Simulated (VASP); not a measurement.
# CaMg (P-6m2) in VASP: further runs

Runs on CaMg. Level: r2SCAN. Tasks: single point.

All numbers are computed with VASP 6.6.1; they aren't measurements. Logs are shortened: lines on timing, memory, paths and dates and some standing lists are left out, and cuts for length are marked.

### Step 1. The cell of the first run

The structure is hexagonal, space group P-6m2 (No. 187). The conventional cell has a = 3.732 Å, b = 3.732 Å, c = 5.721 Å, α = 90.00°, β = 90.00°, γ = 120.00°. Within 4.7 Å of Ca (site symmetry -6m2) lie 6 Mg at 3.58 Å and 6 Ca at 3.73 Å. Mg (site symmetry -6m2) has 6 Ca at 3.58 Å and 6 Mg at 3.73 Å within 4.7 Å.

### Step 2. Single point, r2SCAN

Contents of POSCAR:

```
CaMg
1.0
    3.7322038721      0.0000000000      0.0000000000
   -1.8661014273      3.2321831231      0.0000000000
    0.0000000000      0.0000000000      5.7205238885
Ca Mg
1 1
Direct
    0.0000000000      0.0000000000      0.5000000000
    0.6666666667      0.3333333333      0.0000000000
```

Contents of INCAR.step1:

```
SYSTEM = CaMg
ALGO = Normal
EDIFF = 1E-4
ENCUT = 520
GGA = PE
ISMEAR = 0
LASPH = .True.
LCHARG = .False.
LREAL = .False.
LWAVE = .True.
NBANDS = 13
NELM = 80
PREC = Accurate
SIGMA = 0.05
```

Contents of INCAR.step2:

```
SYSTEM = CaMg
ALGO = Normal
EDIFF = 1E-6
ENCUT = 520
ISIF = 2
ISMEAR = 0
ISTART = 1
LASPH = .True.
LCHARG = .True.
LELF = .True.
LMIXTAU = .True.
LREAL = .False.
LVHAR = .True.
LWAVE = .False.
METAGGA = R2SCAN
NBANDS = 13
NELM = 80
PREC = Accurate
SIGMA = 0.05
```

Contents of KPOINTS:

```
k-points
0
Gamma
  7 7 4
  0 0 0
```

Potentials or basis: VASP PAW PBE potentials, release 64 (Ca_sv, Mg).

Command:

```sh
$ cat potpaw_PBE.64/Ca_sv/POTCAR potpaw_PBE.64/Mg/POTCAR > POTCAR
$ cp INCAR.step1 INCAR
$ mpirun -np 1 vasp_std > vasp.out
$ cp INCAR.step2 INCAR
$ mpirun -np 1 vasp_std > vasp.out
```

OUTCAR:

```text
SYSTEM = CaMg
   EDIFF = 1E-6
   ENCUT = 520
   ISIF = 2
   ISMEAR = 0
   ISTART = 1
   LASPH = .True.
   LREAL = .False.
   METAGGA = R2SCAN
   NELM = 80
   PREC = Accurate

 ion  position               nearest neighbor table
   1  0.000  0.000  0.500-
   2  0.667  0.333  0.000-

  LATTYP: Found a hexagonal cell.
 ALAT       =     3.7322038721
 C/A-ratio  =     1.5327468929

  Lattice vectors:

 A1 = (   3.7322038721,   0.0000000000,   0.0000000000)
 A2 = (  -1.8661014273,   3.2321831231,   0.0000000000)
 A3 = (   0.0000000000,   0.0000000000,   5.7205238885)

Analysis of symmetry for initial positions (statically):
=====================================================================
 Subroutine PRICEL returns:
 Original cell was already a primitive cell.

 Routine SETGRP: Setting up the symmetry group for a
 hexagonal supercell.

 Subroutine GETGRP returns: Found 12 space group operations
 (whereof 12 operations were pure point group operations)
 out of a pool of 24 trial point group operations.

The static configuration has the point symmetry D_3h.

Analysis of symmetry for dynamics (positions and initial velocities):
=====================================================================
 Subroutine PRICEL returns:
 Original cell was already a primitive cell.

 Routine SETGRP: Setting up the symmetry group for a
 hexagonal supercell.

 Subroutine GETGRP returns: Found 12 space group operations
 (whereof 12 operations were pure point group operations)
 out of a pool of 24 trial point group operations.

The dynamic configuration has the point symmetry D_3h.

 Subroutine INISYM returns: Found 12 space group operations
 (whereof 12 operations are pure point group operations),
 and found     1 'primitive' translations

----------------------------------------------------------------------------------------

                                     Primitive cell

  volume of cell :      69.0076

  direct lattice vectors                    reciprocal lattice vectors
     3.732203872  0.000000000  0.000000000     0.267938203  0.154694163  0.000000000
    -1.866101427  3.232183123  0.000000000     0.000000000  0.309388411  0.000000000
     0.000000000  0.000000000  5.720523888     0.000000000  0.000000000  0.174809164

  length of vectors
     3.732203872  3.732203408  5.720523888     0.309388372  0.309388411  0.174809164

  position of ions in fractional coordinates (direct lattice)
     0.000000000  0.000000000  0.500000000
     0.666666667  0.333333333  0.000000000

  ion indices of the primitive-cell ions
   primitive index   ion index
                 1           1
                 2           2

----------------------------------------------------------------------------------------

 KPOINTS: k-points

Automatic generation of k-mesh.
 Grid dimensions read from file:
 generate k-points for:    7    7    4

 Generating k-lattice:

  Cartesian coordinates                     Fractional coordinates (reciprocal lattice)
     0.038276886  0.022099166  0.000000000     0.142857143  0.000000000  0.000000000
     0.000000000  0.044198344  0.000000000     0.000000000  0.142857143  0.000000000
     0.000000000  0.000000000  0.043702291     0.000000000  0.000000000  0.250000000

  Length of vectors
     0.044198339  0.044198344  0.043702291

  Shift w.r.t. Gamma in fractional coordinates (k-lattice)
     0.000000000  0.000000000  0.000000000

 Subroutine IBZKPT returns following result:
 ===========================================

 Found     24 irreducible k-points:

 Following reciprocal coordinates:
            Coordinates               Weight
  0.000000  0.000000  0.000000      1.000000
  0.142857 -0.000000  0.000000      6.000000
  0.285714 -0.000000  0.000000      6.000000
  0.428571 -0.000000  0.000000      6.000000
  0.142857  0.142857  0.000000      6.000000
  0.285714  0.142857  0.000000     12.000000
[... 16 lines left out ...]
  0.428571  0.142857  0.500000      6.000000
  0.285714  0.285714  0.500000      6.000000
   k-points           NKPTS =     24   k-points in BZ     NKDIM =     24   number of bands    NBANDS=     13
   number of dos      NEDOS =    301   number of ions     NIONS =      2
   total plane-waves  NPLWV =  37632
   dimension x,y,z NGX =    28 NGY =   28 NGZ =   48
   dimension x,y,z NGXF=    56 NGYF=   56 NGZF=   96
   ions per type =               1   1
   NGX,Y,Z   is equivalent  to a cutoff of  12.47, 12.47, 13.95 a.u.
   NGXF,Y,Z  is equivalent  to a cutoff of  24.94, 24.94, 27.90 a.u.
 SYSTEM =  CaMg
   PREC   = accura    normal or accurate (medium, high low for compatibility)
   ISTART =      1    job   : 0-new  1-cont  2-samecut
   ICHARG =      0    charge: 1-file 2-atom 10-const
   ISPIN  =      1    spin polarized calculation?
   LNONCOLLINEAR =      F non collinear calculations
   LSORBIT =      F    spin-orbit coupling
   LASPH  =      T    aspherical Exc in radial PAW
   ENCUT  =  520.0 eV  38.22 Ry    6.18 a.u.   6.94  6.94 10.64*2*pi/ulx,y,z
   NELM   =     80;   NELMIN=  2; NELMDL=  0     # of ELM steps
   EDIFF  = 0.1E-05   stopping-criterion for ELM
   LREAL  =      F    real-space projection
   EDIFFG = 0.1E-04   stopping-criterion for IOM
   NSW    =      0    number of steps for IOM
   IBRION =     -1    ionic relax: 0-MD 1-quasi-New 2-CG
   NFREE  =      0    steps in history (QN), initial steepest desc. (CG)
   ISIF   =      2    stress and relaxation
   ISYM   =      2    0-nonsym 1-usesym 2-fastsym
   POTIM  = 0.5000    time-step for ionic-motion
   TEBEG  =    0.0;   TEEND  =   0.0 temperature during run
   PSTRESS=    0.0 pullay stress
   NELECT =      12.0000    total number of electrons
   NUPDOWN=      -1.0000    fix difference up-down
   EMIN   =  10.00;   EMAX   =-10.00  energy-range for DOS
   EFERMI =   0.00;   METHOD = LEGACY
   ISMEAR =     0;   SIGMA  =   0.05  broadening in eV -4-tet -1-fermi 0-gaus
   EFERMI_NEDOS =   21; number of points for ismear=-14 and -15
   IALGO  =     38    algorithm
   IMIX   =      4    mixing-type and parameters
     AMIX     =   0.40;   BMIX     =  1.00
     AMIX_MAG =   1.60;   BMIX_MAG =  1.00
  volume/ion in A,a.u.               =      34.50       232.84
  Fermi-wavevector in a.u.,A,eV,Ry     =   0.913769  1.726772 11.360497  0.834973
  Thomas-Fermi vector in A             =   2.038318
   LORBIT       =      0    0 simple, 1 ext, 2 COOP (PROOUT), +10 PAW based schemes
   METAGGA = R2SCAN    functional components
   LHFCALC =     F    Hartree Fock is set to
   AEXX    =    0.0000 exact exchange contribution
   IVDW    =     0    specifies the selected vdW correction
   LEPSILON=     F    determine dielectric tensor
   LRPA    =     F    only Hartree local field effects (RPA)
 non-spin polarized calculation
 Gauss-broadening in eV      SIGMA  =   0.05
  energy-cutoff  :      520.00
  volume of cell :       69.01
 maximum number of plane-waves:      1872
 NGX is ok and might be reduce to    28
   NGX = 13   NGY = 13   NGZ = 21

 number of electron      12.0000001 magnetization

 Free energy of the ion-electron system (eV)
  ---------------------------------------------------
  ext. energy  EPLUGINS =         0.00000000
  ---------------------------------------------------
  free energy    TOTEN  =       -10.98446195 eV

  energy without entropy =      -10.97959753  energy(sigma->0) =      -10.98202974

 E-fermi :   1.9024     XC(G=0):  -8.3556

 val. band max:        1.9009955807   @ k =   0.4286  -0.0000   0.2500
 cond. band min:       1.9092098011   @ k =   0.2857   0.2857   0.2500
 fundamental gap:      0.0082142204
 Fermi energy:         1.9023804863

 k-point     1 :       0.0000    0.0000    0.0000
  band No.  band energies     occupation
      1     -41.6954      2.00000
      2     -21.8052      2.00000
      3     -21.7284      2.00000
      4     -21.7283      2.00000
      5      -3.4651      2.00000
      6       1.2026      2.00000
      7       1.4208      2.00000
      8       4.8079      0.00000
      9       4.8079      0.00000
     10       6.0740      0.00000
     11       6.0740      0.00000
     12       6.8057      0.00000
     13      11.2471      0.00000

 k-point     2 :       0.1429   -0.0000    0.0000
  band No.  band energies     occupation
      1     -41.6921      2.00000
      2     -21.8001      2.00000
      3     -21.7626      2.00000
      4     -21.7362      2.00000
      5      -3.1323      2.00000
      6       1.5394      2.00000
      7       1.5580      2.00000
      8       4.3074      0.00000
      9       5.0703      0.00000
     10       5.9573      0.00000
     11       6.0267      0.00000
     12       6.7441      0.00000
     13       8.7167      0.00000

 k-point     3 :       0.2857   -0.0000    0.0000
  band No.  band energies     occupation
      1     -41.6846      2.00000
      2     -21.8385      2.00000
      3     -21.7886      2.00000
      4     -21.7540      2.00000
      5      -2.1634      2.00000
      6       1.9276      0.47516
      7       2.3449      0.00000
      8       3.1484      0.00000
      9       5.7119      0.00000
     10       5.7791      0.00000
     11       5.8018      0.00000
     12       5.8406      0.00000
     13       7.3484      0.00000
[... 305 lines left out ...]
 k-point    23 :       0.4286    0.1429    0.5000
  band No.  band energies     occupation
      1     -41.6768      2.00000
      2     -21.8957      2.00000
      3     -21.7915      2.00000
      4     -21.7777      2.00000
      5       0.6881      2.00000
      6       1.3929      2.00000
      7       1.7079      2.00000
      8       2.3180      0.00000
      9       4.2803      0.00000
     10       4.5959      0.00000
     11       6.2474      0.00000
     12       6.9465      0.00000
     13       7.6154      0.00000

 k-point    24 :       0.2857    0.2857    0.5000
  band No.  band energies     occupation
      1     -41.6761      2.00000
      2     -21.8716      2.00000
      3     -21.8252      2.00000
      4     -21.7766      2.00000
      5       0.7047      2.00000
      6       1.7389      2.00000
      7       2.3954      0.00000
      8       2.6703      0.00000
      9       2.8343      0.00000
     10       4.5611      0.00000
     11       6.4766      0.00000
     12       6.9834      0.00000
     13       7.0013      0.00000

------------------------ aborting loop because EDIFF is reached ----------------------------------------

  FORCE on cell =-STRESS in cart. coord.  units (eV):
  Direction    XX          YY          ZZ          XY          YZ          ZX
  --------------------------------------------------------------------------------------
  -------------------------------------------------------------------------------------
  Total       -0.3649916     -0.3649915     -0.4643933     -0.0000001     -0.0000000      0.0000000
  in kB       -8.4741528     -8.4741515    -10.7820018     -0.0000013     -0.0000000      0.0000000
  external PRESSURE =      -9.2434354 kB  Pullay stress =       0.0000000 kB

 VOLUME and BASIS-vectors are now :
 -----------------------------------------------------------------------------
  energy-cutoff  :      520.00
  volume of cell :       69.01
      direct lattice vectors                 reciprocal lattice vectors
     3.732203872  0.000000000  0.000000000     0.267938203  0.154694163  0.000000000
    -1.866101427  3.232183123  0.000000000     0.000000000  0.309388411  0.000000000
     0.000000000  0.000000000  5.720523888     0.000000000  0.000000000  0.174809164

 POSITION                                       TOTAL-FORCE (eV/Angst)
 -----------------------------------------------------------------------------------
      0.00000      0.00000      2.86026         0.000000     -0.000000      0.000000
      1.86610      1.07739      0.00000        -0.000000      0.000000      0.000000
 -----------------------------------------------------------------------------------
    total drift:                               -0.000000     -0.000000      0.000000

  FREE ENERGIE OF THE ION-ELECTRON SYSTEM (eV)
  ---------------------------------------------------
  free  energy   TOTEN  =       -10.9844619505 eV

  energy  without entropy=      -10.9795975254  energy(sigma->0) =      -10.98202974
```

Run time: 81 s. Hardware: 1 thread of AMD EPYC 7R43 (Zen 3), shared host; peak memory 0.17 GiB.

What came out:

```yaml
Free_energy: -10.9845 eV
Pressure: -0.9 GPa
Band_gap_on_the_k_mesh: zero (bands 6 and 7 overlap by 0.85 eV)
```

Levels at points of the mesh, in eV from the Fermi level:
```
           k point  band 2  band 3  band 4  band 5  band 6  band 7  band 8  band 9  band 10  band 11
(0.00, 0.00, 0.00)  -23.71  -23.63  -23.63   -5.37   -0.70   -0.48    2.91    2.91     4.17     4.17
(0.00, 0.00, 0.50)  -23.71  -23.63  -23.63   -4.46   -3.51    1.83    2.94    2.94     4.05     4.05
```

Caveat: the PAW data sets were made with another functional, which shifts forces and pressure a little.

### Step 3. Single point, r2SCAN

This run uses another cell than the first one, of 35.38 Å³/atom.

Contents of POSCAR:

```
CaMg
1.0
    3.7634371557      0.0000000000      0.0000000000
   -1.8817180649      3.2592319381      0.0000000000
    0.0000000000      0.0000000000      5.7683966070
Ca Mg
1 1
Direct
    0.0000000000      0.0000000000      0.5000000000
    0.6666666667      0.3333333333      0.0000000000
```

Contents of INCAR.step1:

```
SYSTEM = CaMg
PREC     = Accurate       ! precision mode
ENCUT    = 520            ! plane-wave cutoff, eV
ISMEAR   = 0              ! smearing method
SIGMA    = 0.05           ! smearing width, eV
LREAL    = .FALSE.        ! projectors in reciprocal space
LASPH    = .TRUE.         ! aspherical terms in the spheres
NELM     = 60             ! most SCF steps
NBANDS   = 13             ! bands
GGA      = PE             ! functional
ALGO     = Normal         ! electronic algorithm
EDIFF    = 1E-4           ! SCF threshold, eV
LWAVE    = .TRUE.         ! write WAVECAR
LCHARG   = .FALSE.        ! write CHGCAR
```

Contents of INCAR.step2:

```
SYSTEM = CaMg
PREC     = Accurate       ! precision mode
ENCUT    = 520            ! plane-wave cutoff, eV
EDIFF    = 1E-6           ! SCF threshold, eV
ISMEAR   = 0              ! smearing method
SIGMA    = 0.05           ! smearing width, eV
LREAL    = .FALSE.        ! projectors in reciprocal space
LASPH    = .TRUE.         ! aspherical terms in the spheres
NELM     = 60             ! most SCF steps
ALGO     = Normal         ! electronic algorithm
ISIF     = 2              ! what is computed and relaxed
LWAVE    = .FALSE.        ! write WAVECAR
LCHARG   = .TRUE.         ! write CHGCAR
METAGGA  = R2SCAN         ! meta-GGA
LMIXTAU  = .TRUE.       
LELF     = .TRUE.         ! ELF
LVHAR    = .TRUE.       
NBANDS   = 13             ! bands
ISTART   = 1
```

Contents of KPOINTS:

```
Automatic mesh
0
G
  7 7 4
  0 0 0
```

Potentials or basis: VASP PAW PBE potentials, release 64 (Ca_sv, Mg).

Command:

```sh
$ cat potpaw_PBE.64/Ca_sv/POTCAR potpaw_PBE.64/Mg/POTCAR > POTCAR
$ cp INCAR.step1 INCAR
$ mpirun -np 1 vasp_std > vasp.out
$ cp INCAR.step2 INCAR
$ mpirun -np 1 vasp_std > vasp.out
```

Run time: 90 s. Hardware: 1 thread of AMD EPYC 7R43 (Zen 3), shared host; peak memory 0.16 GiB.

The run converged. Its results:

| Item | Value |
| --- | --- |
| Free energy | -10.9722 eV |
| Pressure | -1.4 GPa |
| Band gap on the k mesh | zero (bands 6 and 7 overlap by 0.86 eV) |

Stress tensor (GPa, compression positive):
```
-1.27  0.00  0.00
 0.00 -1.27  0.00
 0.00  0.00 -1.63
```

Levels at points of the mesh, in eV from the Fermi level:
```csv
k point,band 3,band 4,band 5,band 6,band 7,band 8,band 9,band 10
"(0.00, 0.00, 0.00)",-23.69,-23.69,-5.30,-0.70,-0.48,2.87,2.87,4.10
"(0.00, 0.00, 0.50)",-23.69,-23.69,-4.41,-3.48,1.82,2.90,2.90,3.98
```

Caveat: the PAW data sets were made with another functional, which shifts forces and pressure a little.
